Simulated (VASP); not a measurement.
# BN: Raman and infrared lines, part 2 of 4

Aim: the Raman spectrum of BN from finite differences. The cell has space group Fmm2, a computed entry that need not be the common form of this compound. The start is a computed cell from the Materials Project.

VASP 6.6.1, plane waves and PAW; the level of theory is named at each step.

So far. Step 3 (Relaxation): At LDA, with these data sets, the largest force is down to 5.4e-5 eV/Å, and the volume now lies -7.5 % from that of the session's start. The relaxed cell has a, b, c = 2.494, 6.521, 4.312 Å (conventional setting).

## (4) Modes at the zone centre

Level of this step: LDA; plane waves and PAW (N, B) (VASP).

IBRION = 8 with LEPSILON gives the zone-centre modes, the Born charges and the dielectric tensor by perturbation theory.

INCAR reads:

```
SYSTEM = BN
PREC = Accurate
ENCUT = 520
EDIFF = 1E-08
NELM = 100
ISMEAR = 0
SIGMA = 0.01
LREAL = .FALSE.
ALGO = Normal
GGA = CA
NBANDS = 10
LWAVE = .FALSE.
LCHARG = .FALSE.
KPAR = 2
LEPSILON = .TRUE.
IBRION = 8
NSW = 1
```

POSCAR reads:

```
BN
1.0
    0.0000000000      3.2602802247      2.1559700259
    1.2467957931      0.0000000000      2.1559700259
    1.2467957931      3.2602802247      0.0000000000
N B
1 1
Direct
    0.6665671306      0.6665671306      0.3334328694
    0.0001328594      0.0001328594      0.9998671406
```

KPOINTS reads:

```
Automatic mesh
0
Gamma
12 12 12
0 0 0
```

The projector-augmented-wave data sets are N and B (PBE family, release 64).

The run is started by

```console
$ mpirun -np 2 vasp_std
```

The log of the run:

```text
[... set-up lines as in an earlier step ...]
 entering main loop
       N       E                     dE             d eps       ncg     rms          rms(c)
DAV:   1     0.114969793270E+02    0.11497E+02   -0.47705E+03  5712   0.756E+02
DAV:   2    -0.202636475825E+02   -0.31761E+02   -0.30269E+02  6692   0.166E+02
DAV:   3    -0.210427398771E+02   -0.77909E+00   -0.77763E+00  6720   0.248E+01
DAV:   4    -0.210450151546E+02   -0.22753E-02   -0.22751E-02  6342   0.144E+00
DAV:   5    -0.210450230819E+02   -0.79272E-05   -0.79272E-05  6624   0.779E-02    0.790E+00
DAV:   6    -0.194066050030E+02    0.16384E+01   -0.54568E+00  6358   0.138E+01    0.364E+00
DAV:   7    -0.192202246320E+02    0.18638E+00   -0.25266E-01  6326   0.389E+00    0.217E+00
DAV:   8    -0.191682572435E+02    0.51967E-01   -0.13005E-01  6304   0.229E+00    0.267E-01
DAV:   9    -0.191679168140E+02    0.34043E-03   -0.22649E-03  6180   0.430E-01    0.138E-01
DAV:  10    -0.191678942592E+02    0.22555E-04   -0.17823E-04  6544   0.125E-01    0.221E-02
DAV:  11    -0.191678964907E+02   -0.22314E-05   -0.75348E-06  6392   0.200E-02    0.141E-02
DAV:  12    -0.191678961270E+02    0.36365E-06   -0.21023E-06  6384   0.996E-03    0.419E-04
DAV:  13    -0.191678961363E+02   -0.93431E-08   -0.57348E-08  6358   0.248E-03
   1 F= -.19167896E+02 E0= -.19167896E+02  d E =-.500604-113
 Linear response reoptimize wavefunctions to high precision
DAV:   1    -0.191678961373E+02   -0.91529E-09   -0.63446E-10  6402   0.201E-04
DAV:   2    -0.191678961373E+02    0.13642E-11   -0.44710E-12  3240   0.185E-05
 Linear response G [H, r] |phi>, progress :
  Direction:   1
       N       E                     dE             d eps       ncg     rms
RMM:   1    -0.295966960946E+02   -0.29597E+02    0.73973E+00 12246   0.467E+01
RMM:   2    -0.296752037708E+02   -0.78508E-01   -0.93855E-01  8982   0.878E+00
RMM:   3    -0.296816375486E+02   -0.64338E-02   -0.73972E-03  9766   0.540E-01
RMM:   4    -0.296815393655E+02    0.98183E-04   -0.39373E-04 10616   0.539E-02
RMM:   5    -0.296815107674E+02    0.28598E-04   -0.34728E-05 10274   0.581E-03
RMM:   6    -0.296815077550E+02    0.30123E-05   -0.34505E-06  9857   0.902E-04
RMM:   7    -0.296815074440E+02    0.31099E-06   -0.31148E-07  8140   0.358E-04
RMM:   8    -0.296815074427E+02    0.12864E-08   -0.29272E-07  7546   0.285E-04
RMM:   9    -0.296815074425E+02    0.27980E-09   -0.25893E-07  7138   0.281E-04
RMM:  10    -0.296815074429E+02   -0.43791E-09    0.44654E-08  6949   0.282E-04
 Linear response G [H, r] |phi>, progress :
  Direction:   2
       N       E                     dE             d eps       ncg     rms
RMM:   1    -0.277683003041E+02   -0.27768E+02    0.51852E+01 11624   0.548E+01
RMM:   2    -0.294402393569E+02   -0.16719E+01   -0.59208E-01  9027   0.739E+00
RMM:   3    -0.294488707829E+02   -0.86314E-02   -0.43740E-03  9567   0.510E-01
RMM:   4    -0.294490500184E+02   -0.17924E-03   -0.14002E-04  9931   0.787E-02
RMM:   5    -0.294490525821E+02   -0.25637E-05   -0.34671E-06  9738   0.908E-03
RMM:   6    -0.294490526642E+02   -0.82041E-07   -0.12596E-06  9012   0.181E-03
RMM:   7    -0.294490526662E+02   -0.20482E-08   -0.11652E-06  8183   0.571E-04
RMM:   8    -0.294490526705E+02   -0.42873E-08   -0.11990E-06  7513   0.376E-04
RMM:   9    -0.294490526708E+02   -0.25782E-09   -0.11843E-06  6573   0.347E-04
RMM:  10    -0.294490526704E+02    0.35011E-09   -0.11790E-06  5883   0.345E-04
RMM:  11    -0.294490526711E+02   -0.67359E-09    0.15241E-06  5294   0.345E-04
 Linear response G [H, r] |phi>, progress :
  Direction:   3
       N       E                     dE             d eps       ncg     rms
RMM:   1    -0.294935467899E+02   -0.29494E+02    0.84786E+00 12563   0.467E+01
RMM:   2    -0.296728959888E+02   -0.17935E+00   -0.91370E-01  9004   0.876E+00
RMM:   3    -0.296810161936E+02   -0.81202E-02   -0.42310E-03  9746   0.545E-01
RMM:   4    -0.296812211516E+02   -0.20496E-03   -0.47246E-05 10684   0.548E-02
RMM:   5    -0.296812249754E+02   -0.38238E-05    0.11213E-06 10345   0.609E-03
RMM:   6    -0.296812252695E+02   -0.29414E-06   -0.19587E-07  9950   0.920E-04
RMM:   7    -0.296812252890E+02   -0.19500E-07   -0.34435E-07  8408   0.316E-04
RMM:   8    -0.296812252884E+02    0.62260E-09   -0.33643E-07  7525   0.233E-04
RMM:   9    -0.296812252881E+02    0.34977E-09   -0.33251E-07  7110   0.227E-04
RMM:  10    -0.296812252884E+02   -0.32737E-09   -0.33078E-07  6979   0.227E-04
RMM:  11    -0.296812252885E+02   -0.16888E-09   -0.29063E-07  6526   0.226E-04
 Linear response to external field (no local field effect), progress :
  Direction:   1
       N       E                     dE             d eps       ncg     rms          rms(c)
RMM:   1    -0.191433611898E+00   -0.19143E+00   -0.83850E-01 12338   0.208E+00
RMM:   2    -0.196554311757E+00   -0.51207E-02   -0.10094E-03  9086   0.208E-01
RMM:   3    -0.196557966649E+00   -0.36549E-05   -0.32830E-06  9313   0.116E-02
RMM:   4    -0.196557994348E+00   -0.27698E-07   -0.26317E-08  9356   0.106E-03
RMM:   5    -0.196557995175E+00   -0.82747E-09   -0.35922E-10  7155   0.951E-05
 change of polarisation eV/A/(eV/A) component  1 :     0.393     0.078    -0.033
 dielectric tensor                  component  1 :     5.058     0.803    -0.343
 Linear response to external field (no local field effect), progress :
  Direction:   2
       N       E                     dE             d eps       ncg     rms          rms(c)
RMM:   1    -0.101424539249E+00   -0.10142E+00   -0.24480E-01 12703   0.168E+00
RMM:   2    -0.103067978612E+00   -0.16434E-02   -0.91288E-04  9188   0.259E-01
RMM:   3    -0.103072180405E+00   -0.42018E-05   -0.32016E-06  9233   0.128E-02
RMM:   4    -0.103072199121E+00   -0.18716E-07   -0.28025E-08  9343   0.126E-03
RMM:   5    -0.103072199157E+00   -0.36554E-10   -0.85110E-10  7865   0.102E-04
 change of polarisation eV/A/(eV/A) component  2 :     0.078     0.206    -0.036
 dielectric tensor                  component  2 :     0.804     3.128    -0.374
 Linear response to external field (no local field effect), progress :
  Direction:   3
       N       E                     dE             d eps       ncg     rms          rms(c)
RMM:   1    -0.192875501370E+00   -0.19288E+00   -0.84312E-01 12416   0.209E+00
RMM:   2    -0.198440722920E+00   -0.55652E-02   -0.98832E-04  9091   0.212E-01
RMM:   3    -0.198444486048E+00   -0.37631E-05   -0.34295E-06  9358   0.119E-02
RMM:   4    -0.198444500282E+00   -0.14234E-07   -0.34637E-08  9437   0.100E-03
RMM:   5    -0.198444499907E+00    0.37512E-09   -0.92360E-10  7323   0.933E-05
 change of polarisation eV/A/(eV/A) component  3 :    -0.034    -0.036     0.397
[...]
Linear response progress:
  Degree of freedom:   1/  6
       N       E                     dE             d eps       ncg     rms          rms(c)
RMM:   1    -0.240990610401E+00   -0.24099E+00    0.15086E-01 19064   0.348E+00
RMM:   2    -0.235103000460E+00    0.58876E-02   -0.35599E-03 14937   0.569E-01    0.275E-01
RMM:   3    -0.235918148352E+00   -0.81515E-03   -0.76941E-04 14215   0.222E-01    0.145E-01
RMM:   4    -0.238173190541E+00   -0.22550E-02   -0.72555E-04 13959   0.205E-01    0.252E-02
RMM:   5    -0.238213429195E+00   -0.40239E-04   -0.13375E-05 15999   0.350E-02    0.179E-03
RMM:   6    -0.238224459144E+00   -0.11030E-04   -0.49661E-08 15807   0.251E-03    0.764E-04
RMM:   7    -0.238221589004E+00    0.28701E-05   -0.71682E-08 16401   0.678E-04    0.574E-05
RMM:   8    -0.238222437252E+00   -0.84825E-06    0.36653E-09 16253   0.108E-04    0.361E-05
RMM:   9    -0.238222293711E+00    0.14354E-06    0.20182E-09 16754   0.436E-05    0.247E-06
RMM:  10    -0.238222314654E+00   -0.20943E-07   -0.99266E-10 15598   0.188E-05    0.999E-07
RMM:  11    -0.238222287559E+00    0.27095E-07   -0.13838E-09 12241   0.176E-05    0.727E-08
 first order change of Fermi-energy   0.97069E-03
 force on displaced ion       1 direction 1 : -42.696   0.000   0.017
 Born effective charge ion    1 direction 1 :  -2.694   0.000  -0.002
 Linear response progress:
  Degree of freedom:   2/  6
       N       E                     dE             d eps       ncg     rms          rms(c)
RMM:   1    -0.245294836871E+00   -0.24529E+00    0.15254E-01 17563   0.310E+00
RMM:   2    -0.246294562249E+00   -0.99973E-03   -0.12223E-03 14941   0.314E-01    0.197E-01
RMM:   3    -0.246694366985E+00   -0.39980E-03   -0.84993E-04 14704   0.201E-01    0.897E-02
RMM:   4    -0.247835762891E+00   -0.11414E-02   -0.49618E-04 14461   0.151E-01    0.122E-02
RMM:   5    -0.247780210979E+00    0.55552E-04   -0.54806E-06 16059   0.203E-02    0.163E-03
RMM:   6    -0.247789873663E+00   -0.96627E-05   -0.64778E-08 15404   0.185E-03    0.410E-04
RMM:   7    -0.247790824977E+00   -0.95131E-06   -0.12812E-08 15956   0.407E-04    0.570E-05
RMM:   8    -0.247791122936E+00   -0.29796E-06   -0.10936E-08 15828   0.736E-05    0.250E-05
RMM:   9    -0.247790995549E+00    0.12739E-06   -0.10852E-08 15701   0.440E-05    0.181E-06
RMM:  10    -0.247790957554E+00    0.37995E-07   -0.10865E-08 15428   0.246E-05    0.620E-07
RMM:  11    -0.247791031492E+00   -0.73938E-07   -0.76051E-09 11283   0.231E-05    0.387E-08
 first order change of Fermi-energy   0.42792E-04
 force on displaced ion       1 direction 2 :   0.000 -12.997   0.001
 Born effective charge ion    1 direction 2 :   0.000  -0.735  -0.000
 Linear response progress:
  Degree of freedom:   3/  6
       N       E                     dE             d eps       ncg     rms          rms(c)
RMM:   1    -0.238194724571E+00   -0.23819E+00    0.17735E-01 11177   0.347E+00
RMM:   2    -0.235215797048E+00    0.29789E-02   -0.37644E-03  8785   0.575E-01    0.275E-01
RMM:   3    -0.236009986145E+00   -0.79419E-03   -0.77746E-04  8324   0.222E-01    0.145E-01
RMM:   4    -0.238265475674E+00   -0.22555E-02   -0.75184E-04  8267   0.206E-01    0.254E-02
RMM:   5    -0.238302921512E+00   -0.37446E-04   -0.13657E-05  9454   0.339E-02    0.211E-03
RMM:   6    -0.238314610939E+00   -0.11689E-04   -0.88590E-08  9219   0.257E-03    0.933E-04
RMM:   7    -0.238311776287E+00    0.28347E-05    0.26830E-08  9644   0.725E-04    0.635E-05
RMM:   8    -0.238312646877E+00   -0.87059E-06   -0.66650E-09  9743   0.121E-04    0.440E-05
RMM:   9    -0.238312396280E+00    0.25060E-06   -0.43976E-09  9759   0.439E-05    0.354E-06
RMM:  10    -0.238312407209E+00   -0.10929E-07   -0.29567E-09  9326   0.197E-05    0.214E-06
RMM:  11    -0.238312446216E+00   -0.39007E-07   -0.34869E-09  8605   0.186E-05    0.113E-07
RMM:  12    -0.238312346999E+00    0.99217E-07   -0.71340E-09  5989   0.175E-05    0.543E-08
 first order change of Fermi-energy   0.10532E+02
 force on displaced ion       1 direction 3 :   0.000   0.000 -42.650
 Born effective charge ion    1 direction 3 :   0.000   0.000  -2.688
 Linear response progress:
  Degree of freedom:   4/  6
       N       E                     dE             d eps       ncg     rms          rms(c)
RMM:   1    -0.544672890382E-01   -0.54467E-01   -0.55963E-02 23378   0.162E+00
RMM:   2    -0.430607669715E-01    0.11407E-01   -0.16502E-03 15024   0.363E-01    0.216E-01
RMM:   3    -0.427164676307E-01    0.34430E-03   -0.32362E-04 15476   0.136E-01    0.117E-01
RMM:   4    -0.430281406840E-01   -0.31167E-03   -0.37121E-04 15217   0.138E-01    0.145E-02
RMM:   5    -0.430365287995E-01   -0.83881E-05   -0.32031E-06 15916   0.152E-02    0.138E-03
RMM:   6    -0.430351088142E-01    0.14200E-05   -0.16862E-07 16030   0.107E-03    0.664E-04
RMM:   7    -0.430316834564E-01    0.34254E-05   -0.73618E-08 15834   0.686E-04    0.558E-05
RMM:   8    -0.430318407207E-01   -0.15726E-06   -0.70275E-09 16352   0.910E-05    0.291E-05
RMM:   9    -0.430317728706E-01    0.67850E-07   -0.19143E-09 16823   0.297E-05    0.232E-06
RMM:  10    -0.430317831906E-01   -0.10320E-07   -0.77105E-09 15084   0.129E-05    0.885E-07
RMM:  11    -0.430318132358E-01   -0.30045E-07   -0.31213E-10 11340   0.108E-05    0.721E-08
 first order change of Fermi-energy  -0.55575E-03
 force on displaced ion       2 direction 1 : -42.694   0.000   0.006
 Born effective charge ion    2 direction 1 :   2.695   0.000   0.001
 Linear response progress:
  Degree of freedom:   5/  6
       N       E                     dE             d eps       ncg     rms          rms(c)
RMM:   1    -0.387668968744E-01   -0.38767E-01    0.37324E-02 21236   0.133E+00
RMM:   2    -0.391498181333E-01   -0.38292E-03   -0.46006E-04 15119   0.193E-01    0.146E-01
RMM:   3    -0.389252400132E-01    0.22458E-03   -0.44455E-05 14616   0.500E-02    0.855E-02
RMM:   4    -0.388648569079E-01    0.60383E-04   -0.41892E-05 15206   0.464E-02    0.106E-02
RMM:   5    -0.387796319526E-01    0.85225E-04   -0.28452E-06 15690   0.113E-02    0.134E-03
RMM:   6    -0.387724447905E-01    0.71872E-05   -0.20837E-08 16199   0.109E-03    0.593E-04
RMM:   7    -0.387685455490E-01    0.38992E-05   -0.89944E-09 16258   0.738E-04    0.114E-04
RMM:   8    -0.387686262964E-01   -0.80747E-07   -0.84700E-10 16331   0.149E-04    0.334E-05
RMM:   9    -0.387687596544E-01   -0.13336E-06   -0.48158E-10 16566   0.601E-05    0.271E-06
RMM:  10    -0.387687573013E-01    0.23531E-08   -0.42996E-10 15946   0.121E-05    0.406E-07
 first order change of Fermi-energy   0.51701E-04
 force on displaced ion       2 direction 2 :   0.000 -12.994   0.000
 Born effective charge ion    2 direction 2 :   0.000   0.736   0.000
 Linear response progress:
  Degree of freedom:   6/  6
       N       E                     dE             d eps       ncg     rms          rms(c)
RMM:   1    -0.493254074389E-01   -0.49325E-01   -0.64788E-03 13428   0.160E+00
RMM:   2    -0.430779358768E-01    0.62475E-02   -0.15054E-03  8781   0.358E-01    0.216E-01
RMM:   3    -0.427472300299E-01    0.33071E-03   -0.31997E-04  9084   0.137E-01    0.117E-01
RMM:   4    -0.430520070682E-01   -0.30478E-03   -0.32869E-04  8979   0.138E-01    0.145E-02
RMM:   5    -0.430646573169E-01   -0.12650E-04   -0.34323E-06  9398   0.153E-02    0.137E-03
RMM:   6    -0.430631333726E-01    0.15239E-05    0.28192E-08  9432   0.107E-03    0.667E-04
RMM:   7    -0.430596153108E-01    0.35181E-05    0.43946E-08  9216   0.698E-04    0.594E-05
RMM:   8    -0.430598259918E-01   -0.21068E-06   -0.10812E-09  9661   0.893E-05    0.332E-05
RMM:   9    -0.430597354657E-01    0.90526E-07   -0.19684E-09  9788   0.307E-05    0.296E-06
RMM:  10    -0.430598197454E-01   -0.84280E-07   -0.17831E-09  9285   0.151E-05    0.121E-06
RMM:  11    -0.430597826526E-01    0.37093E-07   -0.38583E-09  7566   0.125E-05    0.174E-07
RMM:  12    -0.430598334969E-01   -0.50844E-07   -0.39409E-10  5690   0.121E-05    0.309E-08
 first order change of Fermi-energy  -0.10532E+02
 force on displaced ion       2 direction 3 :   0.000   0.000 -42.659
 Born effective charge ion    2 direction 3 :   0.000   0.000   2.689
 Born effective charges drift removed
 Linear response finished
```

Elapsed: 5.9 min, on 2 MPI ranks of AMD EPYC 9R45, shared host; peak memory 0.68 GiB.

Parts of OUTCAR (step 4):

```text
  LATTYP: Found a face centered orthorhombic cell.
 ALAT       =     2.4935915862
 B/A-ratio  =     1.7292086145
 C/A-ratio  =     2.6149271940

The static configuration has the point symmetry C_2v.

 Found    280 irreducible k-points:

   dimension x,y,z NGX =    30 NGY =   20 NGZ =   28
   dimension x,y,z NGXF=    60 NGYF=   40 NGZF=   56

   ENCUT  =  520.0 eV  38.22 Ry    6.18 a.u.   7.27  4.63  6.49*2*pi/ulx,y,z

   NELECT =       8.0000    total number of electrons

  Total       -0.0010020      0.0003382     -0.0008384      0.0000000      0.0000000      0.0000000
  in kB       -0.0915892      0.0309179     -0.0766353      0.0000000      0.0000000      0.0000000
  external PRESSURE =      -0.0457689 kB  Pullay stress =       0.0000000 kB

 POSITION                                       TOTAL-FORCE (eV/Angst)
 -----------------------------------------------------------------------------------
      1.24680      3.26028      2.87420         0.000000      0.000000     -0.000029
      1.24680      3.26028      0.00057        -0.000000      0.000000      0.000029
 -----------------------------------------------------------------------------------
    total drift:                                0.000002      0.000012     -0.000056

 MACROSCOPIC STATIC DIELECTRIC TENSOR (including local field effects in DFT)
 ------------------------------------------------------
           4.912035     0.000000     0.000000
           0.000000     2.762488     0.000000
           0.000000     0.000000     4.945020
 ------------------------------------------------------

 PIEZOELECTRIC TENSOR (including local field effects)  for field in x, y, z        (C/m^2)
          XX          YY          ZZ          XY          YZ          ZX
  --------------------------------------------------------------------------------
  x     0.00000     0.00000     0.00000     0.00000     0.00000    -1.13801
  y     0.00000     0.00000     0.00000     0.00000    -0.07333     0.00000
  z    -1.12884    -0.03283     1.15629     0.00000     0.00000     0.00000

 BORN EFFECTIVE CHARGES (including local field effects) (in |e|, cummulative output)
 ---------------------------------------------------------------------------------
 ion    1
    1    -2.69447     0.00000     0.00000
    2     0.00000    -0.73545     0.00000
    3     0.00000     0.00000    -2.68930
 ion    2
    1     2.69447     0.00000     0.00000
    2     0.00000     0.73545     0.00000
    3     0.00000     0.00000     2.68930

 Eigenvectors and eigenvalues of the dynamical matrix
 ----------------------------------------------------

   1 f  =   41.357718 THz   259.858207 2PiTHz 1379.544983 cm-1   171.041702 meV
             X         Y         Z           dx          dy          dz
      1.246796  3.260280  2.874198    -0.660095    0.000000    0.000000
      1.246796  3.260280  0.000573     0.751182    0.000000    0.000000

   2 f  =   41.338549 THz   259.737763 2PiTHz 1378.905565 cm-1   170.962424 meV
             X         Y         Z           dx          dy          dz
      1.246796  3.260280  2.874198     0.000000   -0.000000   -0.660046
      1.246796  3.260280  0.000573     0.000000    0.000000    0.751225

   3 f  =   22.817007 THz   143.363482 2PiTHz  761.093423 cm-1    94.363515 meV
             X         Y         Z           dx          dy          dz
      1.246796  3.260280  2.874198     0.000000   -0.660136   -0.000000
      1.246796  3.260280  0.000573     0.000000    0.751146   -0.000000

   4 f/i=    0.000360 THz     0.002259 2PiTHz    0.011992 cm-1     0.001487 meV
             X         Y         Z           dx          dy          dz
      1.246796  3.260280  2.874198    -0.751182    0.000000    0.000000
      1.246796  3.260280  0.000573    -0.660095    0.000000    0.000000

   5 f/i=    0.001439 THz     0.009044 2PiTHz    0.048011 cm-1     0.005953 meV
             X         Y         Z           dx          dy          dz
      1.246796  3.260280  2.874198     0.000000   -0.751146    0.000000
      1.246796  3.260280  0.000573     0.000000   -0.660136    0.000000

   6 f/i=    0.002327 THz     0.014622 2PiTHz    0.077626 cm-1     0.009624 meV
             X         Y         Z           dx          dy          dz
      1.246796  3.260280  2.874198     0.000000    0.000000    0.751225
      1.246796  3.260280  0.000573     0.000000    0.000000    0.660046

 MACROSCOPIC STATIC DIELECTRIC TENSOR IONIC CONTRIBUTION
 ------------------------------------------------------
           1.755557     0.000000    -0.000000
           0.000000     0.429695    -0.000000
          -0.000000    -0.000000     1.750470
 ------------------------------------------------------

 ELASTIC MODULI CONTR FROM IONIC RELAXATION (kBar)
 Direction    XX          YY          ZZ          XY          YZ          ZX
 --------------------------------------------------------------------------------
 XX        -387.1204      4.7923    385.7287      0.0000     -0.0000      0.0000
 YY           4.7923     -0.0593     -4.7751      0.0000      0.0000     -0.0000
 ZZ         385.7287     -4.7751   -384.3420      0.0000      0.0000     -0.0000
 XY           0.0000      0.0000      0.0000      0.0000      0.0000      0.0000
 YZ          -0.0000      0.0000      0.0000      0.0000     -0.7028      0.0000
 ZX           0.0000     -0.0000     -0.0000      0.0000      0.0000   -410.0615
 --------------------------------------------------------------------------------

 PIEZOELECTRIC TENSOR IONIC CONTR  for field in x, y, z        (C/m^2)
          XX          YY          ZZ          XY          YZ          ZX
  --------------------------------------------------------------------------------
  x    -0.00000     0.00000     0.00000     0.00000    -0.00000     0.79837
  y    -0.00000     0.00000     0.00000     0.00000    -0.01635     0.00000
  z     0.77459    -0.00959    -0.77181     0.00000     0.00000    -0.00000

[... 4 parts as in an earlier step ...]

[... 2 further parts left out ...]
```

The gap is read on the k-mesh alone, so it is an upper bound where the band edges lie off the mesh. Energies printed during the response cycles are not total energies of the cell.

This step gave:

| Item | Value |
| --- | --- |
| pressure of the cell | -0.004577 GPa |
| largest force of the cell | 2.86e-5 eV/Å |
| gap on the k-mesh | 3.342 eV |
| least direct gap on the k-mesh | 4.433 eV |

[end of part 2 of 4]

[Lines on the potential files, build, host, timing and source positions are cut from VASP's logs without a mark.]

[Logs are printed without paths, hosts, clocks, repeated set-up lines and the standing remarks that a program may print on its own settings, such as how far it seeks lower states.]

[Hosts, paths, dates, database ids (printed as entryN), source tags and the programs' standing remarks are cut or masked in the printed files.]
